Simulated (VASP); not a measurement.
# GaNi (Pm-3m) in VASP: notebook

The runs below take GaNi through single point, relaxation of cell and atoms, with PBE.

All numbers are computed with VASP 6.6.1; they aren't measurements. Logs are shortened: lines on timing, memory, paths and dates and some standing lists are left out, and cuts for length are marked.

## 1. The crystal as given

Symmetry: Pm-3m, No. 221, cubic system. The conventional cell has a = 2.918 Å, b = 2.918 Å, c = 2.918 Å, α = 90.00°, β = 90.00°, γ = 90.00°. Ga (site symmetry m-3m) is surrounded by 8 Ni at 2.53 Å. Around Ni (site symmetry m-3m) lie 8 Ga at 2.53 Å.

## 2. Single point, PBE

Contents of INCAR:

```
SYSTEM = GaNi
  PREC = Accurate
  ENCUT = 520
  EDIFF = 1E-6
  ISMEAR = 0
  SIGMA = 0.1
  LREAL = .FALSE.
  LASPH = .TRUE.
  NELM = 100
  ALGO = Fast
  ISIF = 2
  LWAVE = .FALSE.
  LCHARG = .FALSE.
  GGA = PE
  NBANDS = 18
```

Contents of KPOINTS:

```
regular mesh
0
G
  14 14 14
  0 0 0
```

Contents of POSCAR:

```
GaNi
1.0
    2.9180960568      0.0000000000      0.0000000000
    0.0000000000      2.9180960568      0.0000000000
    0.0000000000      0.0000000000      2.9180960568
Ga Ni
1 1
Direct
    0.0000000000      0.0000000000      0.0000000000
    0.5000000000      0.5000000000      0.5000000000
```

Potentials or basis: VASP PAW PBE potentials, release 64 (Ga_d, Ni).

Started as:

```console
$ cat potpaw_PBE.64/Ga_d/POTCAR potpaw_PBE.64/Ni/POTCAR > POTCAR
$ mpirun -np 1 vasp_std > vasp.out
```

OUTCAR:

```text
SYSTEM = GaNi
   PREC = Accurate
   ENCUT = 520
   EDIFF = 1E-6
   ISMEAR = 0
   LREAL = .FALSE.
   LASPH = .TRUE.
   NELM = 100
   ISIF = 2
   GGA = PE

 ion  position               nearest neighbor table
   1  0.000  0.000  0.000-   2 2.53   2 2.53   2 2.53   2 2.53   2 2.53   2 2.53   2 2.53   2 2.53

   2  0.500  0.500  0.500-   1 2.53   1 2.53   1 2.53   1 2.53   1 2.53   1 2.53   1 2.53   1 2.53

  LATTYP: Found a simple cubic cell.
 ALAT       =     2.9180960568

  Lattice vectors:

 A1 = (   2.9180960568,   0.0000000000,   0.0000000000)
 A2 = (   0.0000000000,   2.9180960568,   0.0000000000)
 A3 = (   0.0000000000,   0.0000000000,   2.9180960568)

Analysis of symmetry for initial positions (statically):
=====================================================================
 Subroutine PRICEL returns:
 Original cell was already a primitive cell.

 Routine SETGRP: Setting up the symmetry group for a
 simple cubic supercell.

 Subroutine GETGRP returns: Found 48 space group operations
 (whereof 48 operations were pure point group operations)
 out of a pool of 48 trial point group operations.

The static configuration has the point symmetry O_h .

Analysis of symmetry for dynamics (positions and initial velocities):
=====================================================================
 Subroutine PRICEL returns:
 Original cell was already a primitive cell.

 Routine SETGRP: Setting up the symmetry group for a
 simple cubic supercell.

 Subroutine GETGRP returns: Found 48 space group operations
 (whereof 48 operations were pure point group operations)
 out of a pool of 48 trial point group operations.

The dynamic configuration has the point symmetry O_h .

 Subroutine INISYM returns: Found 48 space group operations
 (whereof 48 operations are pure point group operations),
 and found     1 'primitive' translations

----------------------------------------------------------------------------------------

                                     Primitive cell

  volume of cell :      24.8484

  direct lattice vectors                    reciprocal lattice vectors
     2.918096057  0.000000000  0.000000000     0.342689199  0.000000000  0.000000000
     0.000000000  2.918096057  0.000000000     0.000000000  0.342689199  0.000000000
     0.000000000  0.000000000  2.918096057     0.000000000  0.000000000  0.342689199

  length of vectors
     2.918096057  2.918096057  2.918096057     0.342689199  0.342689199  0.342689199

  position of ions in fractional coordinates (direct lattice)
     0.000000000  0.000000000  0.000000000
     0.500000000  0.500000000  0.500000000

  ion indices of the primitive-cell ions
   primitive index   ion index
                 1           1
                 2           2

----------------------------------------------------------------------------------------

 KPOINTS: regular mesh

Automatic generation of k-mesh.
 Grid dimensions read from file:
 generate k-points for:   14   14   14

 Generating k-lattice:

  Cartesian coordinates                     Fractional coordinates (reciprocal lattice)
     0.024477800  0.000000000  0.000000000     0.071428571  0.000000000  0.000000000
     0.000000000  0.024477800  0.000000000     0.000000000  0.071428571  0.000000000
     0.000000000  0.000000000  0.024477800     0.000000000  0.000000000  0.071428571

  Length of vectors
     0.024477800  0.024477800  0.024477800

  Shift w.r.t. Gamma in fractional coordinates (k-lattice)
     0.000000000  0.000000000  0.000000000

 Subroutine IBZKPT returns following result:
 ===========================================

 Found    120 irreducible k-points:

 Following reciprocal coordinates:
            Coordinates               Weight
  0.000000  0.000000  0.000000      1.000000
  0.071429  0.000000  0.000000      6.000000
  0.142857  0.000000  0.000000      6.000000
  0.214286  0.000000  0.000000      6.000000
  0.285714  0.000000  0.000000      6.000000
  0.357143  0.000000  0.000000      6.000000
[... 16 lines left out ...]
  0.285714  0.214286  0.000000     24.000000
  0.357143  0.214286  0.000000     24.000000
 [... further k-points ...]
   k-points           NKPTS =    120   k-points in BZ     NKDIM =    120   number of bands    NBANDS=     18
   number of dos      NEDOS =    301   number of ions     NIONS =      2
   total plane-waves  NPLWV =  13824
   dimension x,y,z NGX =    24 NGY =   24 NGZ =   24
   dimension x,y,z NGXF=    48 NGYF=   48 NGZF=   48
   ions per type =               1   1
   NGX,Y,Z   is equivalent  to a cutoff of  13.67, 13.67, 13.67 a.u.
   NGXF,Y,Z  is equivalent  to a cutoff of  27.35, 27.35, 27.35 a.u.
 SYSTEM =  GaNi
   PREC   = accura    normal or accurate (medium, high low for compatibility)
   ISTART =      0    job   : 0-new  1-cont  2-samecut
   ICHARG =      2    charge: 1-file 2-atom 10-const
   ISPIN  =      1    spin polarized calculation?
   LNONCOLLINEAR =      F non collinear calculations
   LSORBIT =      F    spin-orbit coupling
   LASPH  =      T    aspherical Exc in radial PAW
   ENCUT  =  520.0 eV  38.22 Ry    6.18 a.u.   5.43  5.43  5.43*2*pi/ulx,y,z
   NELM   =    100;   NELMIN=  2; NELMDL= -5     # of ELM steps
   EDIFF  = 0.1E-05   stopping-criterion for ELM
[... 8 lines left out ...]
   TEBEG  =    0.0;   TEEND  =   0.0 temperature during run
   PSTRESS=    0.0 pullay stress
   NELECT =      23.0000    total number of electrons
   NUPDOWN=      -1.0000    fix difference up-down
   EMIN   =  10.00;   EMAX   =-10.00  energy-range for DOS
   EFERMI =   0.00;   METHOD = LEGACY
   ISMEAR =     0;   SIGMA  =   0.10  broadening in eV -4-tet -1-fermi 0-gaus
   EFERMI_NEDOS =   21; number of points for ismear=-14 and -15
   IALGO  =     68    algorithm
   IMIX   =      4    mixing-type and parameters
     AMIX     =   0.40;   BMIX     =  1.00
     AMIX_MAG =   1.60;   BMIX_MAG =  1.00
  volume/ion in A,a.u.               =      12.42        83.84
  Fermi-wavevector in a.u.,A,eV,Ry     =   1.595455  3.014973 34.633307  2.545476
  Thomas-Fermi vector in A             =   2.693371
   LORBIT       =      0    0 simple, 1 ext, 2 COOP (PROOUT), +10 PAW based schemes
   GGA     = PE    functional components
   LHFCALC =     F    Hartree Fock is set to
   AEXX    =    0.0000 exact exchange contribution
   IVDW    =     0    specifies the selected vdW correction
   LEPSILON=     F    determine dielectric tensor
   LRPA    =     F    only Hartree local field effects (RPA)
 non-spin polarized calculation
 RMM-DIIS sequential band-by-band and
 Gauss-broadening in eV      SIGMA  =   0.10
  energy-cutoff  :      520.00
  volume of cell :       24.85
 maximum number of plane-waves:       691
 NGX is ok and might be reduce to    24
   NGX = 11   NGY = 11   NGZ = 11

 number of electron      23.0000001 magnetization

 Free energy of the ion-electron system (eV)
  ---------------------------------------------------
  ext. energy  EPLUGINS =         0.00000000
  ---------------------------------------------------
  free energy    TOTEN  =        -9.10390306 eV

  energy without entropy =       -9.09921545  energy(sigma->0) =       -9.10155925

 E-fermi :   9.0653     XC(G=0): -12.8920

 val. band max:        9.0615968751   @ k =   0.4286   0.4286   0.3571
 cond. band min:       9.0794920527   @ k =   0.2857   0.0000   0.0000
 fundamental gap:      0.0178951777
 Fermi energy:         9.0652954705

 k-point     1 :       0.0000    0.0000    0.0000
  band No.  band energies     occupation
      1      -6.1931      2.00000
      2      -6.1931      2.00000
      3      -5.8865      2.00000
      4      -5.8865      2.00000
      5      -5.8865      2.00000
      6      -2.8673      2.00000
[... 10 lines left out ...]
     17      20.1851      0.00000
     18      31.6511      0.00000

 k-point     2 :       0.0714    0.0000    0.0000
  band No.  band energies     occupation
      1      -6.1909      2.00000
      2      -6.1810      2.00000
      3      -5.8910      2.00000
      4      -5.8910      2.00000
      5      -5.8855      2.00000
      6      -2.7743      2.00000
[... 10 lines left out ...]
     17      20.8548      0.00000
     18      30.7691      0.00000

 k-point     3 :       0.1429    0.0000    0.0000
  band No.  band energies     occupation
      1      -6.1847      2.00000
      2      -6.1478      2.00000
      3      -5.9037      2.00000
      4      -5.9037      2.00000
      5      -5.8829      2.00000
      6      -2.4949      2.00000
[... 10 lines left out ...]
     17      22.9476      0.00000
     18      29.0754      0.00000

 k-point     4 :       0.2143    0.0000    0.0000
  band No.  band energies     occupation
      1      -6.1758      2.00000
      2      -6.1011      2.00000
      3      -5.9219      2.00000
      4      -5.9219      2.00000
      5      -5.8792      2.00000
      6      -2.0295      2.00000
[... 10 lines left out ...]
     17      25.5792      0.00000
     18      26.9950      0.00000

 k-point     5 :       0.2857    0.0000    0.0000
  band No.  band energies     occupation
      1      -6.1659      2.00000
      2      -6.0510      2.00000
      3      -5.9420      2.00000
      4      -5.9420      2.00000
      5      -5.8750      2.00000
      6      -1.3815      2.00000
[... 10 lines left out ...]
     17      25.0961      0.00000
     18      25.1202      0.00000

 k-point     6 :       0.3571    0.0000    0.0000
  band No.  band energies     occupation
      1      -6.1570      2.00000
      2      -6.0072      2.00000
      3      -5.9601      2.00000
      4      -5.9601      2.00000
      5      -5.8712      2.00000
      6      -0.5624      2.00000
[... 10 lines left out ...]
     17      23.3412      0.00000
     18      23.3421      0.00000

 k-point     7 :       0.4286    0.0000    0.0000
  band No.  band energies     occupation
      1      -6.1508      2.00000
      2      -5.9775      2.00000
      3      -5.9726      2.00000
      4      -5.9726      2.00000
      5      -5.8686      2.00000
      6       0.3895      2.00000
[... 10 lines left out ...]
     17      21.7961      0.00000
     18      21.7965      0.00000

 k-point     8 :       0.5000    0.0000    0.0000
  band No.  band energies     occupation
      1      -6.1486      2.00000
      2      -5.9770      2.00000
      3      -5.9770      2.00000
      4      -5.9670      2.00000
      5      -5.8677      2.00000
      6       1.1156      2.00000
[... 10 lines left out ...]
     17      20.9308      0.00000
     18      21.9673      0.00000
[... 229 lines left out ...]
     17      23.6461      0.00000
     18      24.2547      0.00000

 k-point    20 :       0.4286    0.1429    0.0000
  band No.  band energies     occupation
      1      -6.1224      2.00000
      2      -6.0126      2.00000
      3      -5.9738      2.00000
      4      -5.9472      2.00000
      5      -5.8906      2.00000
      6       0.6952      2.00000
[... 10 lines left out ...]
     17      22.1837      0.00000
     18      24.1537      0.00000

 k-point    21 :       0.5000    0.1429    0.0000
  band No.  band energies     occupation
      1      -6.1203      2.00000
      2      -6.0180      2.00000
      3      -5.9784      2.00000
      4      -5.9363      2.00000
      5      -5.8900      2.00000
      6       1.3546      2.00000
[... 10 lines left out ...]
     17      21.4463      0.00000
     18      23.7928      0.00000

 k-point    22 :       0.2143    0.2143    0.0000
  band No.  band energies     occupation
      1      -6.1295      2.00000
      2      -6.0342      2.00000
      3      -5.9778      2.00000
      4      -5.9240      2.00000
      5      -5.9134      2.00000
      6      -1.2124      2.00000
[... 10 lines left out ...]
     17      25.5969      0.00000
     18      26.7638      0.00000

 k-point    23 :       0.2857    0.2143    0.0000
  band No.  band energies     occupation
      1      -6.1164      2.00000
      2      -6.0084      2.00000
      3      -5.9847      2.00000
      4      -5.9422      2.00000
      5      -5.9157      2.00000
      6      -0.5877      2.00000
[... 10 lines left out ...]
     17      25.6765      0.00000
     18      26.2530      0.00000

 k-point    24 :       0.3571    0.2143    0.0000
  band No.  band energies     occupation
      1      -6.1068      2.00000
      2      -6.0353      2.00000
      3      -5.9615      2.00000
      4      -5.9389      2.00000
      5      -5.9148      2.00000
      6       0.1914      2.00000
[... 10 lines left out ...]
     17      23.9845      0.00000
     18      25.0929      0.00000

 [... further k-points ...]

------------------------ aborting loop because EDIFF is reached ----------------------------------------

  FORCE on cell =-STRESS in cart. coord.  units (eV):
  Direction    XX          YY          ZZ          XY          YZ          ZX
  --------------------------------------------------------------------------------------
  -------------------------------------------------------------------------------------
  Total        0.0621335      0.0621335      0.0621335      0.0000000      0.0000000     -0.0000000
  in kB        4.0062468      4.0062468      4.0062468      0.0000000      0.0000000     -0.0000000
  external PRESSURE =       4.0062468 kB  Pullay stress =       0.0000000 kB

 VOLUME and BASIS-vectors are now :
 -----------------------------------------------------------------------------
  energy-cutoff  :      520.00
  volume of cell :       24.85
      direct lattice vectors                 reciprocal lattice vectors
     2.918096057  0.000000000  0.000000000     0.342689199  0.000000000  0.000000000
     0.000000000  2.918096057  0.000000000     0.000000000  0.342689199  0.000000000
     0.000000000  0.000000000  2.918096057     0.000000000  0.000000000  0.342689199

 POSITION                                       TOTAL-FORCE (eV/Angst)
 -----------------------------------------------------------------------------------
      0.00000      0.00000      0.00000         0.000000      0.000000      0.000000
      1.45905      1.45905      1.45905         0.000000      0.000000      0.000000
 -----------------------------------------------------------------------------------
    total drift:                                0.000000      0.000000     -0.000000

  FREE ENERGIE OF THE ION-ELECTRON SYSTEM (eV)
  ---------------------------------------------------
  free  energy   TOTEN  =        -9.1039030561 eV

  energy  without entropy=       -9.0992154511  energy(sigma->0) =       -9.10155925
```

Run time: 19 s. Hardware: 1 thread of Intel Xeon 6975P-C (Granite Rapids), shared host; peak memory 0.18 GiB.

What came out:

| Item | Value |
| --- | --- |
| Free energy | -9.1039 eV |
| Pressure | 0.4 GPa |
| Band gap on the k mesh | none (metal or under the smearing width) |

(Continued in part 2 of 3.)
